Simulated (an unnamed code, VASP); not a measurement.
# NiS in two plane-wave programs, part 2 of 3

Aim: how closely do two programs agree when they are given the same cell, functional and k mesh?  The cell comes out of the VASP series on this material, whose earlier steps may have relaxed, scaled or displaced it; both programs get it as it stands.

VASP 6.6.1 and the unnamed code.

So far. Step 2 (unnamed code: single point, PBEsol, DFT+U): The run ends at a pressure of 4.41 GPa, with forces up to 0.48 eV/Å.

In doubt: warnings of the run leave room for a lower electronic state (steps 2, 3), so energies may not be the lowest and differences between runs may mislead.

## 3. VASP: single point, PBEsol, DFT+U

Level of this step: PBEsol, DFT+U (Ni d 5 eV), spin-polarised from an antiferromagnetic start; plane waves and PAW (Ni, S) (VASP).

The same cell, functional, mesh and smearing now go to VASP, with its own data sets and cutoff.

Lines of VASP's logs that name or quote its potential files are left out.

INCAR reads:

```
SYSTEM = NiS
PREC = Accurate
ENCUT = 400
EDIFF = 1E-06
NELM = 100
ISMEAR = 0
SIGMA = 0.05
LREAL = .FALSE.
ALGO = Normal
GGA = PS
NBANDS = 44
ISPIN = 2
MAGMOM = 1 -1 1 -1 0 0 0 0
LDAU = .TRUE.
LDAUTYPE = 2
LDAUL = 2 -1
LDAUU = 5 0
LDAUJ = 0 0
LDAUPRINT = 1
LASPH = .TRUE.
LMAXMIX = 4
LORBIT = 11
LWAVE = .FALSE.
LCHARG = .FALSE.
KPAR = 8
ISIF = 2
```

POSCAR reads:

```
NiS
1.0
    6.8600000000      0.0000000000      0.0000000000
    1.7150000000      2.9704671350      0.0000000000
    3.4300000000      0.0000000000      5.3400000000
Ni S
4 4
Direct
    0.0000000000      0.0000000000      0.0000000000
    0.5000000000      0.0000000000      0.0000000000
    0.7500000000      0.0000000000      0.5000000000
    0.2500000000      0.0000000000      0.5000000000
    0.7083333333      0.6666666667      0.2500000000
    0.2083333333      0.6666666667      0.2500000000
    0.7916666667      0.3333333333      0.7500000000
    0.2916666667      0.3333333333      0.7500000000
```

KPOINTS reads:

```
Automatic mesh
0
Gamma
8 8 8
0 0 0
```

Potentials, in the order of the species: Ni and S (PBE family, release 64).

Command:

```console
mpirun -np 8 vasp_std
```

Numbers of over 12 decimals in the logs are rounded to 6 here.

The log of the run:

```text
[banner, memory and clock lines left out]
running    8 mpi-ranks, on    1 nodes
 distrk:  each k-point on    1 cores,    8 groups
 distr:  one band on    1 cores,    1 groups

 POSCAR found type information on POSCAR NiS
 POSCAR found :  2 types and       8 ions
|                                                                             |
|           W    W    AA    RRRRR   N    N  II  N    N   GGGG   !!!           |
|           W    W   A  A   R    R  NN   N  II  NN   N  G    G  !!!           |
|           W    W  A    A  R    R  N N  N  II  N N  N  G       !!!           |
|           W WW W  AAAAAA  RRRRR   N  N N  II  N  N N  G  GGG   !            |
|           WW  WW  A    A  R   R   N   NN  II  N   NN  G    G                |
|           W    W  A    A  R    R  N    N  II  N    N   GGGG   !!!           |
|                                                                             |
|     For optimal performance we recommend to set                             |
|       NCORE = 2 up to number-of-cores-per-socket                            |
|     NCORE specifies how many cores store one orbital (NPAR=cpu/NCORE).      |
|     This setting can greatly improve the performance of VASP for DFT.       |
|     The default, NCORE=1 might be grossly inefficient on modern             |
|     multi-core architectures or massively parallel machines. Do your        |
|     Unfortunately you need to use the default for GW and RPA                |
|     calculations (for HF NCORE is supported but not extensively tested      |
|     yet).                                                                   |
|                                                                             |

|                                                                             |
|               ----> ADVICE to this user running VASP <----                  |
|                                                                             |
|     You enforced a specific xc type in the INCAR file but a different       |
|     [... a line on the potential file left out ...]
|     I HOPE YOU KNOW WHAT YOU ARE DOING!                                     |
|                                                                             |

 LDA part: xc-table for (Slater+PW92), standard interpolation
 POSCAR, INCAR and KPOINTS ok, starting setup
 FFT: planning ... GRIDC
 FFT: planning ... GRID_SOFT
 FFT: planning ... GRID
 WAVECAR not read
 entering main loop
       N       E                     dE             d eps       ncg     rms          rms(c)
DAV:   1     0.477123319350E+03    0.47712E+03   -0.23555E+04 16736   0.140E+03
DAV:   2     0.238293912259E+02   -0.45329E+03   -0.42933E+03 16760   0.342E+02
DAV:   3    -0.315705883641E+02   -0.55400E+02   -0.52362E+02 18124   0.135E+02
DAV:   4    -0.341440159737E+02   -0.25734E+01   -0.25307E+01 20632   0.283E+01
DAV:   5    -0.342250202591E+02   -0.81004E-01   -0.80890E-01 20684   0.522E+00    0.259E+01
DAV:   6    -0.354979995865E+02   -0.12730E+01   -0.26649E+01 20124   0.861E+01    0.216E+01
DAV:   7    -0.335857315144E+02    0.19123E+01   -0.10351E+01 19316   0.628E+01    0.109E+01
DAV:   8    -0.349006240052E+02   -0.13149E+01   -0.10997E+00 25984   0.202E+01    0.104E+01
DAV:   9    -0.349652755229E+02   -0.64652E-01   -0.56917E-01 26296   0.125E+01    0.712E+00
DAV:  10    -0.348364418426E+02    0.12883E+00   -0.69988E-01 29232   0.125E+01    0.364E+00
DAV:  11    -0.348651328952E+02   -0.28691E-01   -0.39540E-01 25840   0.513E+00    0.151E+00
DAV:  12    -0.348740692726E+02   -0.89364E-02   -0.52716E-02 24348   0.437E+00    0.566E-01
DAV:  13    -0.348769678176E+02   -0.28985E-02   -0.32166E-02 19484   0.175E+00    0.283E-01
DAV:  14    -0.348770612343E+02   -0.93417E-04   -0.20553E-03 18952   0.418E-01    0.122E-01
DAV:  15    -0.348770738809E+02   -0.12647E-04   -0.22697E-04 23828   0.172E-01    0.478E-02
DAV:  16    -0.348770845293E+02   -0.10648E-04   -0.34257E-05 21160   0.915E-02    0.160E-02
DAV:  17    -0.348770872248E+02   -0.26955E-05   -0.20363E-05 21716   0.438E-02    0.139E-02
DAV:  18    -0.348770889243E+02   -0.16995E-05   -0.30334E-06 16760   0.464E-02    0.723E-03
DAV:  19    -0.348770895057E+02   -0.58142E-06   -0.21705E-06 11064   0.154E-02
   1 F= -.34877090E+02 E0= -.34877090E+02  d E =-.101309E-10  mag=    -0.0000
```

Hardware: 8 MPI ranks of AMD EPYC 9R45 (Zen 5), shared host.

Parts of OUTCAR (step 3):

```text
ion  position               nearest neighbor table
   1  0.000  0.000  0.000-   6 2.39   7 2.39   5 2.39   8 2.39   5 2.39   8 2.39   4 2.67   3 2.67

  LATTYP: Found a body centered orthorhombic cell.
 ALAT       =     3.4300000000
 B/A-ratio  =     1.7320508076
 C/A-ratio  =     3.1137026239

 Subroutine GETGRP returns: Found  8 space group operations
 (whereof  4 operations were pure point group operations)

The static configuration has the point symmetry C_2h.
 The point group associated with its full space group is D_2h.

 Found     95 irreducible k-points:

   k-points           NKPTS =     95   k-points in BZ     NKDIM =     95   number of bands    NBANDS=     44

   dimension x,y,z NGX =    48 NGY =   24 NGZ =   42
   dimension x,y,z NGXF=    96 NGYF=   48 NGZF=   84

   ENCUT  =  400.0 eV  29.40 Ry    5.42 a.u.  11.19  5.59 10.35*2*pi/ulx,y,z

   NELECT =      64.0000    total number of electrons

 k-points in reciprocal lattice and weights: Automatic mesh
   0.00000000  0.00000000  0.00000000       0.002
   0.12500000  0.00000000  0.00000000       0.008
   0.25000000  0.00000000  0.00000000       0.008
   0.37500000  0.00000000  0.00000000       0.008
   0.50000000  0.00000000  0.00000000       0.004
   0.00000000  0.12500000  0.00000000       0.008
   0.12500000  0.12500000  0.00000000       0.008
   0.25000000  0.12500000  0.00000000       0.016
   0.37500000  0.12500000  0.00000000       0.016
[...]
o =  0.9967  v =  0.0000  0.0000  0.0000  0.0000  0.0000  0.2771  0.7208  0.0000  0.4162  0.4800      0.0000  0.0000  0.0000  0.0000  0.0000  0.0000  0.0000  0.0000  0.0000  0.0000
  o =  0.9992  v =  0.0000  0.0000  0.0000  0.0000  0.0000 -0.4993  0.4084  0.0189 -0.7074  0.2883      0.0000  0.0000  0.0000  0.0000  0.0000  0.0000  0.0000  0.0000  0.0000  0.0000

 average (electrostatic) potential at core
       1 -83.3757       2 -83.3757       3 -83.3757       4 -83.3757       5 -83.4865
       6 -83.4865       7 -83.5504       8 -83.5504

 E-fermi :   8.4400

 spin component 1
 k-point     1 :       0.0000    0.0000    0.0000
  band No.  band energies     occupation
    ...
     28       7.1547      1.00000
     29       7.1634      1.00000
     30       7.3248      1.00000
     31       7.7227      1.00000
     32       7.8103      1.00000
     33       8.6768      0.00000
     34       9.1382      0.00000
     35      10.1861      0.00000
     36      10.3692      0.00000
     37      11.9242      0.00000
    ...

 k-point     2 :       0.1250    0.0000    0.0000
  band No.  band energies     occupation
    ...
     28       6.9033      1.00000
     29       7.0771      1.00000
     30       7.3633      1.00000
     31       7.5512      1.00000
     32       7.7627      1.00000
     33       8.7464      0.00000
     34       9.1273      0.00000
     35      10.1592      0.00000
     36      10.1879      0.00000
     37      11.7096      0.00000
    ...

 k-point     3 :       0.2500    0.0000    0.0000
  band No.  band energies     occupation
    ...
     28       6.4022      1.00000
     29       6.8698      1.00000
     30       7.1169      1.00000
     31       7.4682      1.00000
     32       7.7217      1.00000
     33       8.8987      0.00000
     34       9.0876      0.00000
     35       9.8239      0.00000
     36      10.2031      0.00000
     37      11.8355      0.00000
    ...

 k-point     4 :       0.3750    0.0000    0.0000
  band No.  band energies     occupation
    ...
     28       6.0676      1.00000
     29       6.6325      1.00000
     30       6.7229      1.00000
     31       7.5692      1.00000
     32       7.6977      1.00000
     33       9.0123      0.00000
     34       9.0363      0.00000
     35       9.6213      0.00000
     36      10.2336      0.00000
     37      12.2726      0.00000
    ...

 k-point     5 :       0.5000    0.0000    0.0000
  band No.  band energies     occupation
    ...
     28       5.9448      1.00000
     29       6.5114      1.00000
     30       6.5661      1.00000
     31       7.6092      1.00000
     32       7.6898      1.00000
     33       8.9667      0.00000
     34       9.0904      0.00000
     35       9.5668      0.00000
     36      10.2507      0.00000
     37      12.8764      0.00000
    ...

 k-point     6 :       0.0000    0.1250    0.0000
  band No.  band energies     occupation
    ...
     28       6.2276      1.00000
     29       6.5595      1.00000
     30       6.9741      1.00000
     31       7.6340      1.00000
     32       7.9429      1.00000
     33       8.6717      0.00000
     34       9.5305      0.00000
     35       9.7251      0.00000
     36      10.3857      0.00000
     37      12.6118      0.00000
    ...

  Total        0.4098403      0.4898374      0.7093764      0.0692795      0.0000000      0.0000000
  in kB        6.0344137      7.2122770     10.4447299      1.0200595      0.0000000      0.0000000
  external PRESSURE =       7.8971402 kB  Pullay stress =       0.0000000 kB

  energy-cutoff  :      400.00
  volume of cell :      108.82
      direct lattice vectors                 reciprocal lattice vectors
     6.860000000  0.000000000  0.000000000     0.145772595 -0.084161847 -0.093632959
     1.715000000  2.970467135  0.000000000     0.000000000  0.336647387  0.000000000
     3.430000000  0.000000000  5.340000000     0.000000000  0.000000000  0.187265918

 POSITION                                       TOTAL-FORCE (eV/Angst)
 -----------------------------------------------------------------------------------
      0.00000      0.00000      0.00000         0.350708     -0.202481     -0.119213
      3.43000      0.00000      0.00000         0.350708     -0.202481     -0.119213
      6.86000      0.00000      2.67000         0.350708     -0.202481      0.119213
      3.43000      0.00000      2.67000         0.350708     -0.202481      0.119213
      6.86000      1.98031      1.33500        -0.353484      0.204084      0.000000
      3.43000      1.98031      1.33500        -0.353484      0.204084      0.000000
      8.57500      0.99016      4.00500        -0.347932      0.200878      0.000000
      5.14500      0.99016      4.00500        -0.347932      0.200878      0.000000
 -----------------------------------------------------------------------------------
    total drift:                                0.000010     -0.000006     -0.000000

  FREE ENERGIE OF THE ION-ELECTRON SYSTEM (eV)
  ---------------------------------------------------
  free  energy   TOTEN  =       -34.8770895057 eV

  energy  without entropy=      -34.8770895057  energy(sigma->0) =      -34.87708951

 total charge
# of ion       s       p       d       tot
------------------------------------------
    1        0.386   0.465   8.369   9.221
    2        0.386   0.465   8.369   9.221
    3        0.386   0.465   8.369   9.221
    4        0.386   0.465   8.369   9.221
    5        1.327   2.387   0.000   3.715
    6        1.327   2.387   0.000   3.715
    7        1.320   2.390   0.000   3.710
    8        1.320   2.390   0.000   3.710
--------------------------------------------------
tot          6.839  11.417  33.477  51.733

 magnetization (x)
# of ion       s       p       d       tot
------------------------------------------
    1        0.005   0.004   1.363   1.371
    2       -0.005  -0.004  -1.363  -1.371
    3        0.005   0.004   1.363   1.371
    4       -0.005  -0.004  -1.363  -1.371
    5        0.012   0.057   0.000   0.069
    6       -0.012  -0.057   0.000  -0.069
    7        0.000   0.000   0.000   0.000
    8        0.000   0.000   0.000   0.000
--------------------------------------------------
tot          0.000   0.000  -0.000  -0.000

[... 1 further part left out ...]
```

The run ends at a pressure of 0.79 GPa, with forces up to 0.42 eV/Å.

## 4. Comparison

Known differences besides the PAW data sets themselves: U acts on the PAW sphere in VASP and on atomic orbitals in the unnamed code, so only states and trends compare; the data sets hold 96 valence electrons in the unnamed code (default PAW (the set named soft_2) files) and 64 in VASP; the cutoff is 420 eV in the unnamed code and 400 eV in VASP; the unnamed code makes its cores anew for this functional, VASP keeps those of its PBE data sets; site moments are counted in spheres of each program's own size. Total energies have different zeros and are not compared.

The two programs side by side:

| quantity | unnamed code | VASP | difference |
| --- | --- | --- | --- |
| pressure (GPa) | 4.41 | 0.79 | +3.62 |
| gap on the k mesh (eV) | 0.222 | 0.448 | -0.226 |
| moment on Ni1 (μB) | 1.29 | 1.37 | -0.08 |
| moment on Ni2 (μB) | -1.29 | -1.37 | +0.08 |
| moment on Ni3 (μB) | 1.29 | 1.37 | -0.08 |
| moment on Ni4 (μB) | -1.29 | -1.37 | +0.08 |
| moment on S5 (μB) | 0.07 | 0.07 | 0.00 |
| moment on S6 (μB) | -0.07 | -0.07 | 0.00 |

Forces (eV/Å; atoms numbered as in POSCAR):

| atom | unnamed code x, y, z | VASP x, y, z |
| --- | --- | --- |
| Ni1 | 0.399, -0.231, -0.129 | 0.351, -0.202, -0.119 |
| Ni2 | 0.399, -0.231, -0.129 | 0.351, -0.202, -0.119 |
| Ni3 | 0.399, -0.231, 0.129 | 0.351, -0.202, 0.119 |
| Ni4 | 0.399, -0.231, 0.129 | 0.351, -0.202, 0.119 |
| S5 | -0.395, 0.228, 0.000 | -0.353, 0.204, 0.000 |
| S6 | -0.395, 0.228, 0.000 | -0.353, 0.204, 0.000 |
| S7 | -0.403, 0.233, 0.000 | -0.348, 0.201, 0.000 |
| S8 | -0.403, 0.233, 0.000 | -0.348, 0.201, 0.000 |

The forces differ by 33 meV/Å r.m.s., which is 13.7 % of the r.m.s. force of 0.24 eV/Å (both taken over all components).

## 5. The unnamed code: relaxation of cell and atoms, PBEsol, DFT+U

The relaxed volume is the usual yardstick between codes: its relative difference is about their pressure difference at one cell divided by the bulk modulus.

The cell comes out of the VASP series on this material, whose earlier steps may have relaxed, scaled or displaced it; both programs get it as it stands.

input.yaml reads:

```yaml
crystal:
  lattice:
    - [3.43, 0.0, 0.0]
    - [-1.715, 2.970467135, 0.0]
    - [0.0, 0.0, 5.34]
  atoms:
    - { symbol: Ni, position: [0.0, 0.0, 0.0], spin: 1.29 }
    - { symbol: Ni, position: [0.0, 0.0, 0.5], spin: -1.29 }
    - { symbol: S, position: [0.3333333333, 0.6666666667, 0.25] }
    - { symbol: S, position: [0.6666666667, 0.3333333333, 0.75] }
hamiltonian:
  xc: pbesol
  pseudopotentials: { kind: paw }
  hubbard: { sites: [{ species: Ni, l: d, u_eff: 5.0 }] }
magnetization:
  spin_polarized: true
kpoints:
  mp_grid: { grid: [8, 8, 4] }
scf:
  occupations: { method: gaussian, width: 0.05 }
relax:
  f_tol: 0.01
  max_steps: 60
  cell: { stress_tol: 0.05 }
output:
  forces: true
  stress: true
  write_density: true
  write_potential: true
  elf: true
  volumetric_format: npy
```

Command:

```console
dft run input.yaml --threads 4 --pin off --max-ram 9216MiB --backend cpu --events-out ev --progress --plain --runs-dir out
```

The log of the run:

```text
[...]
Crystal: 4 atoms, lattice volume = 54.408 Å³
Basis set: ecut = 420 eV, 1085 PW (Γ), exchange–correlation on 48×48×72 points (8 copies of the dense FFT grid, shifted against one another)
Bands: 31, of which v1, the nominal top of the filled ones, is band 24 counted from 1 (23 counted from 0)
Symmetry: 12 space group operations
[...]
--- Relaxed structure (4 steps of the walk, 4 accepted, 1 SCFs on fresh bases) ---
[...]
cell:  # Å, volume = 55.8159 Å³
    - [3.457895, 0.0, 0.0]
    - [-1.728948, 2.994625, 0]
    - [0.0, 0, 5.390186]
  atoms:
    - { symbol: Ni, position: [0, 0, 0] }
    - { symbol: Ni, position: [0, 0, 0.5] }
    - { symbol: S, position: [0.333333, 0.666667, 0.250000] }
    - { symbol: S, position: [0.666667, 0.333333, 0.750000] }
[key lines of the parts left out:]
SCF converged after 9 iterations
Magnetization: 0.0000 μB (24.0000 up, 24.0000 down)
Free energy (F): -13377.425110 eV
Fermi energy:    12.416487 eV
P = ⅓ Tr σ = -0.0082 GPa (-0.082 kbar)
```

Run time: 22 s. Hardware: 4 threads of Arm Neoverse V1, shared host; peak memory 0.51 GiB; 81 s of CPU time.

(Continued in part 3 of 3.)

[Lines on the potential files, build, host, timing and source positions are cut from VASP's logs without a mark.]

[Logs are printed without paths, hosts, clocks, repeated set-up lines and the standing remarks that a program may print on its own settings, such as how far it seeks lower states.]

[Hosts, paths, dates, database ids (printed as entryN), source tags and the programs' standing remarks are cut or masked in the printed files.]
